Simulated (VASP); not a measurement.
# IrPt3 (Pm-3m) in VASP: single point with r2SCAN

Aim: the single point of IrPt3 with r2SCAN.

Everything below comes from runs of VASP 6.6.1. Logs are shortened: lines on timing, memory, paths and dates and some standing lists are left out, and cuts for length are marked.

### Step 1. The cell of the first run

It takes space group Pm-3m (No. 221, cubic). Conventional cell: a = 3.951 Å, b = 3.951 Å, c = 3.951 Å, α = 90.00°, β = 90.00°, γ = 90.00°. Within 3.7 Å of Ir (site symmetry m-3m) lie 12 Pt at 2.79 Å. Within 3.7 Å of Pt (site symmetry 4/mmm) lie 4 Ir at 2.79 Å and 8 Pt at 2.79 Å.

### Step 2. Single point, r2SCAN

The input, POSCAR:

```
IrPt3
1.0
    3.9512530000      0.0000000000      0.0000000000
    0.0000000000      3.9512530000      0.0000000000
    0.0000000000      0.0000000000      3.9512530000
Ir Pt
1 3
Direct
    0.0000000000      0.0000000000      0.0000000000
    0.0000000000      0.5000000000      0.5000000000
    0.5000000000      0.0000000000      0.5000000000
    0.5000000000      0.5000000000      0.0000000000
```

The input, INCAR.step1:

```
PREC = Accurate ; ENCUT = 550
ISMEAR = 1 ; SIGMA = 0.05
LREAL = False ; LASPH = True
NELM = 120 ; NBANDS = 28
GGA = PE ; ALGO = Normal
EDIFF = 1E-5 ; LWAVE = True
LCHARG = False ; GGA_COMPAT = False
```

The input, INCAR.step2:

```
PREC = Accurate ; ENCUT = 550
EDIFF = 1E-6 ; ISMEAR = 1
SIGMA = 0.05 ; LREAL = False
LASPH = True ; NELM = 120
ALGO = Normal ; ISIF = 2
LWAVE = False ; LCHARG = True
METAGGA = R2SCAN ; LMIXTAU = True
LELF = True ; LVHAR = True
NBANDS = 28 ; ISTART = 1
GGA_COMPAT = False
```

The input, KPOINTS:

```
Automatic mesh
0
Gamma
  5 5 5
```

Potentials or basis: VASP PAW PBE potentials, release 64 (Ir, Pt).

Command:

```sh
> cat potpaw_PBE.64/Ir/POTCAR potpaw_PBE.64/Pt/POTCAR > POTCAR
> cp INCAR.step1 INCAR
> mpirun -np 1 vasp_std > vasp.out
> cp INCAR.step2 INCAR
> mpirun -np 1 vasp_std > vasp.out
```

OUTCAR:

```text
PREC = Accurate
   ENCUT = 550
   EDIFF = 1E-6
   ISMEAR = 1
   LREAL = False
   LASPH = True
   NELM = 120
   ISIF = 2
   METAGGA = R2SCAN
   ISTART = 1

 ion  position               nearest neighbor table
   1  0.000  0.000  0.000-   2 2.79   3 2.79   4 2.79   2 2.79   3 2.79   2 2.79   4 2.79   2 2.79
                             3 2.79   4 2.79   3 2.79   4 2.79
   2  0.000  0.500  0.500-   1 2.79   3 2.79   4 2.79   1 2.79   4 2.79   1 2.79   3 2.79   1 2.79
                             3 2.79   4 2.79   4 2.79   3 2.79
   3  0.500  0.000  0.500-   1 2.79   2 2.79   4 2.79   1 2.79   4 2.79   2 2.79   4 2.79   4 2.79
                             1 2.79   2 2.79   1 2.79   2 2.79
   4  0.500  0.500  0.000-   1 2.79   2 2.79   3 2.79   2 2.79   3 2.79   1 2.79   3 2.79   3 2.79
                             1 2.79   2 2.79   2 2.79   1 2.79

  LATTYP: Found a simple cubic cell.
 ALAT       =     3.9512530000

  Lattice vectors:

 A1 = (   3.9512530000,   0.0000000000,   0.0000000000)
 A2 = (   0.0000000000,   3.9512530000,   0.0000000000)
 A3 = (   0.0000000000,   0.0000000000,   3.9512530000)

Analysis of symmetry for initial positions (statically):
=====================================================================
 Subroutine PRICEL returns:
 Original cell was already a primitive cell.

 Routine SETGRP: Setting up the symmetry group for a
 simple cubic supercell.

 Subroutine GETGRP returns: Found 48 space group operations
 (whereof 48 operations were pure point group operations)
 out of a pool of 48 trial point group operations.

The static configuration has the point symmetry O_h .

Analysis of symmetry for dynamics (positions and initial velocities):
=====================================================================
 Subroutine PRICEL returns:
 Original cell was already a primitive cell.

 Routine SETGRP: Setting up the symmetry group for a
 simple cubic supercell.

 Subroutine GETGRP returns: Found 48 space group operations
 (whereof 48 operations were pure point group operations)
 out of a pool of 48 trial point group operations.

The dynamic configuration has the point symmetry O_h .

 Subroutine INISYM returns: Found 48 space group operations
 (whereof 48 operations are pure point group operations),
 and found     1 'primitive' translations

----------------------------------------------------------------------------------------

                                     Primitive cell

  volume of cell :      61.6885

  direct lattice vectors                    reciprocal lattice vectors
     3.951253000  0.000000000  0.000000000     0.253084275  0.000000000  0.000000000
     0.000000000  3.951253000  0.000000000     0.000000000  0.253084275  0.000000000
     0.000000000  0.000000000  3.951253000     0.000000000  0.000000000  0.253084275

  length of vectors
     3.951253000  3.951253000  3.951253000     0.253084275  0.253084275  0.253084275

  position of ions in fractional coordinates (direct lattice)
     0.000000000  0.000000000  0.000000000
     0.000000000  0.500000000  0.500000000
     0.500000000  0.000000000  0.500000000
     0.500000000  0.500000000  0.000000000

  ion indices of the primitive-cell ions
   primitive index   ion index
                 1           1
                 2           2
                 3           3
                 4           4

----------------------------------------------------------------------------------------

 KPOINTS: Automatic mesh

Automatic generation of k-mesh.
 Grid dimensions read from file:
 generate k-points for:    5    5    5

 Generating k-lattice:

  Cartesian coordinates                     Fractional coordinates (reciprocal lattice)
     0.050616855  0.000000000  0.000000000     0.200000000  0.000000000  0.000000000
     0.000000000  0.050616855  0.000000000     0.000000000  0.200000000  0.000000000
     0.000000000  0.000000000  0.050616855     0.000000000  0.000000000  0.200000000

  Length of vectors
     0.050616855  0.050616855  0.050616855

  Shift w.r.t. Gamma in fractional coordinates (k-lattice)
     0.000000000  0.000000000  0.000000000

 Subroutine IBZKPT returns following result:
 ===========================================

 Found     10 irreducible k-points:

 Following reciprocal coordinates:
            Coordinates               Weight
  0.000000  0.000000  0.000000      1.000000
  0.200000  0.000000  0.000000      6.000000
  0.400000  0.000000  0.000000      6.000000
  0.200000  0.200000  0.000000     12.000000
  0.400000  0.200000  0.000000     24.000000
  0.400000  0.400000  0.000000     12.000000
  0.200000  0.200000  0.200000      8.000000
  0.400000  0.200000  0.200000     24.000000
  0.400000  0.400000  0.200000     24.000000
  0.400000  0.400000  0.400000      8.000000
   k-points           NKPTS =     10   k-points in BZ     NKDIM =     10   number of bands    NBANDS=     28
   number of dos      NEDOS =    301   number of ions     NIONS =      4
   total plane-waves  NPLWV =  27000
   dimension x,y,z NGX =    30 NGY =   30 NGZ =   30
   dimension x,y,z NGXF=    60 NGYF=   60 NGZF=   60
   ions per type =               1   3
   NGX,Y,Z   is equivalent  to a cutoff of  12.62, 12.62, 12.62 a.u.
   NGXF,Y,Z  is equivalent  to a cutoff of  25.24, 25.24, 25.24 a.u.
 SYSTEM =  unknown system
   PREC   = accura    normal or accurate (medium, high low for compatibility)
   ISTART =      1    job   : 0-new  1-cont  2-samecut
   ICHARG =      0    charge: 1-file 2-atom 10-const
   ISPIN  =      1    spin polarized calculation?
   LNONCOLLINEAR =      F non collinear calculations
   LSORBIT =      F    spin-orbit coupling
   LASPH  =      T    aspherical Exc in radial PAW
   ENCUT  =  550.0 eV  40.42 Ry    6.36 a.u.   7.56  7.56  7.56*2*pi/ulx,y,z
   NELM   =    120;   NELMIN=  2; NELMDL=  0     # of ELM steps
   EDIFF  = 0.1E-05   stopping-criterion for ELM
   LREAL  =      F    real-space projection
   EDIFFG = 0.1E-04   stopping-criterion for IOM
   NSW    =      0    number of steps for IOM
   IBRION =     -1    ionic relax: 0-MD 1-quasi-New 2-CG
   NFREE  =      0    steps in history (QN), initial steepest desc. (CG)
   ISIF   =      2    stress and relaxation
   ISYM   =      2    0-nonsym 1-usesym 2-fastsym
   POTIM  = 0.5000    time-step for ionic-motion
   TEBEG  =    0.0;   TEEND  =   0.0 temperature during run
   PSTRESS=    0.0 pullay stress
   NELECT =      39.0000    total number of electrons
   NUPDOWN=      -1.0000    fix difference up-down
   EMIN   =  10.00;   EMAX   =-10.00  energy-range for DOS
   EFERMI =   0.00;   METHOD = LEGACY
   ISMEAR =     1;   SIGMA  =   0.05  broadening in eV -4-tet -1-fermi 0-gaus
   EFERMI_NEDOS =   21; number of points for ismear=-14 and -15
   IALGO  =     38    algorithm
   IMIX   =      4    mixing-type and parameters
     AMIX     =   0.40;   BMIX     =  1.00
     AMIX_MAG =   1.60;   BMIX_MAG =  1.00
  volume/ion in A,a.u.               =      15.42       104.07
  Fermi-wavevector in a.u.,A,eV,Ry     =   1.405060  2.655178 26.860534  1.974194
  Thomas-Fermi vector in A             =   2.527559
   LORBIT       =      0    0 simple, 1 ext, 2 COOP (PROOUT), +10 PAW based schemes
   METAGGA = R2SCAN    functional components
   LHFCALC =     F    Hartree Fock is set to
   AEXX    =    0.0000 exact exchange contribution
   IVDW    =     0    specifies the selected vdW correction
   LEPSILON=     F    determine dielectric tensor
   LRPA    =     F    only Hartree local field effects (RPA)
 non-spin polarized calculation
 Methfessel and Paxton  Order N= 1 SIGMA  =   0.05
  energy-cutoff  :      550.00
  volume of cell :       61.69
 maximum number of plane-waves:      1839
 NGX is ok and might be reduce to    30
   NGX = 15   NGY = 15   NGZ = 15

 number of electron      39.0000009 magnetization

 Free energy of the ion-electron system (eV)
  ---------------------------------------------------
  ext. energy  EPLUGINS =         0.00000000
  ---------------------------------------------------
  free energy    TOTEN  =      -206.46634855 eV

  energy without entropy =     -206.46590901  energy(sigma->0) =     -206.46620204

 E-fermi :  10.2356     XC(G=0): -14.5435

 val. band max:       10.2231915686   @ k =   0.2000   0.0000   0.0000
 cond. band min:      10.2652742695   @ k =   0.2000   0.2000   0.0000
 fundamental gap:      0.0420827009
 Fermi energy:        10.2356472247

 k-point     1 :       0.0000    0.0000    0.0000
  band No.  band energies     occupation
      1      -0.2032      2.00000
      2       2.9980      2.00000
      3       3.0458      2.00000
      4       3.0458      2.00000
      5       3.4703      2.00000
      6       3.4703      2.00000
[... 20 lines left out ...]
     27      19.6825      0.00000
     28      21.9601      0.00000

 k-point     2 :       0.2000    0.0000    0.0000
  band No.  band energies     occupation
      1       0.3429      2.00000
      2       3.2120      2.00000
      3       3.3969      2.00000
      4       3.4475      2.00000
      5       3.6956      2.00000
      6       3.8155      2.00000
[... 20 lines left out ...]
     27      21.5650      0.00000
     28      21.5650      0.00000

 k-point     3 :       0.4000    0.0000    0.0000
  band No.  band energies     occupation
      1       1.8061      2.00000
      2       3.1960      2.00000
      3       4.2101      2.00000
      4       4.3190      2.00000
      5       4.3423      2.00000
      6       4.8304      2.00000
[... 20 lines left out ...]
     27      19.9700      0.00000
     28      19.9700      0.00000

 k-point     4 :       0.2000    0.2000    0.0000
  band No.  band energies     occupation
      1       0.8502      2.00000
      2       3.5844      2.00000
      3       3.6376      2.00000
      4       3.6432      2.00000
      5       3.9991      2.00000
      6       4.0312      2.00000
[... 144 lines left out ...]
     27      21.2690      0.00000
     28      23.7406      0.00000

 k-point     9 :       0.4000    0.4000    0.2000
  band No.  band energies     occupation
      1       2.9328      2.00000
      2       3.6371      2.00000
      3       3.6493      2.00000
      4       3.8744      2.00000
      5       5.5299      2.00000
      6       5.6903      2.00000
[... 20 lines left out ...]
     27      18.7520      0.00000
     28      21.1369      0.00000

 k-point    10 :       0.4000    0.4000    0.4000
  band No.  band energies     occupation
      1       2.7255      2.00000
      2       3.0380      2.00000
      3       3.0702      2.00000
      4       3.0702      2.00000
      5       5.9758      2.00000
      6       5.9758      2.00000
[... 20 lines left out ...]
     27      16.6264      0.00000
     28      18.4798      0.00000

------------------------ aborting loop because EDIFF is reached ----------------------------------------

  FORCE on cell =-STRESS in cart. coord.  units (eV):
  Direction    XX          YY          ZZ          XY          YZ          ZX
  --------------------------------------------------------------------------------------
  -------------------------------------------------------------------------------------
  Total       -2.4470889     -2.4470889     -2.4470889      0.0000000     -0.0000000      0.0000000
  in kB      -63.5558910    -63.5558910    -63.5558910      0.0000000     -0.0000000      0.0000000
  external PRESSURE =     -63.5558910 kB  Pullay stress =       0.0000000 kB

 VOLUME and BASIS-vectors are now :
 -----------------------------------------------------------------------------
  energy-cutoff  :      550.00
  volume of cell :       61.69
      direct lattice vectors                 reciprocal lattice vectors
     3.951253000  0.000000000  0.000000000     0.253084275  0.000000000  0.000000000
     0.000000000  3.951253000  0.000000000     0.000000000  0.253084275  0.000000000
     0.000000000  0.000000000  3.951253000     0.000000000  0.000000000  0.253084275

 POSITION                                       TOTAL-FORCE (eV/Angst)
 -----------------------------------------------------------------------------------
      0.00000      0.00000      0.00000         0.000000      0.000000      0.000000
      0.00000      1.97563      1.97563         0.000000      0.000000      0.000000
      1.97563      0.00000      1.97563         0.000000      0.000000      0.000000
      1.97563      1.97563      0.00000         0.000000      0.000000      0.000000
 -----------------------------------------------------------------------------------
    total drift:                                0.000000      0.000000     -0.000000

  FREE ENERGIE OF THE ION-ELECTRON SYSTEM (eV)
  ---------------------------------------------------
  free  energy   TOTEN  =      -206.4663485534 eV

  energy  without entropy=     -206.4659090088  energy(sigma->0) =     -206.46620204
```

Wall time 97 s (1 thread of Intel Xeon 8481C, shared host); peak memory 0.18 GiB.

Results:

```
Free energy            : -206.4663 eV
Pressure               : -6.4 GPa
Band gap on the k mesh : zero (an odd number of electrons rules out a gap without spin polarisation)
```

Levels at points of the mesh, in eV from the Fermi level:
```
           k point  band 17  band 18  band 19  band 20  band 21  band 22
(0.00, 0.00, 0.00)     0.27     0.27     0.97     0.97     0.97     1.83
```

Caveat: the cell stands under tension; the PAW data sets were made with another functional, which shifts forces and pressure a little; spin-orbit coupling is left out, which moves the levels of the heavy elements.

The gap in the log of VASP goes by the Fermi energy; the results here count the filled bands.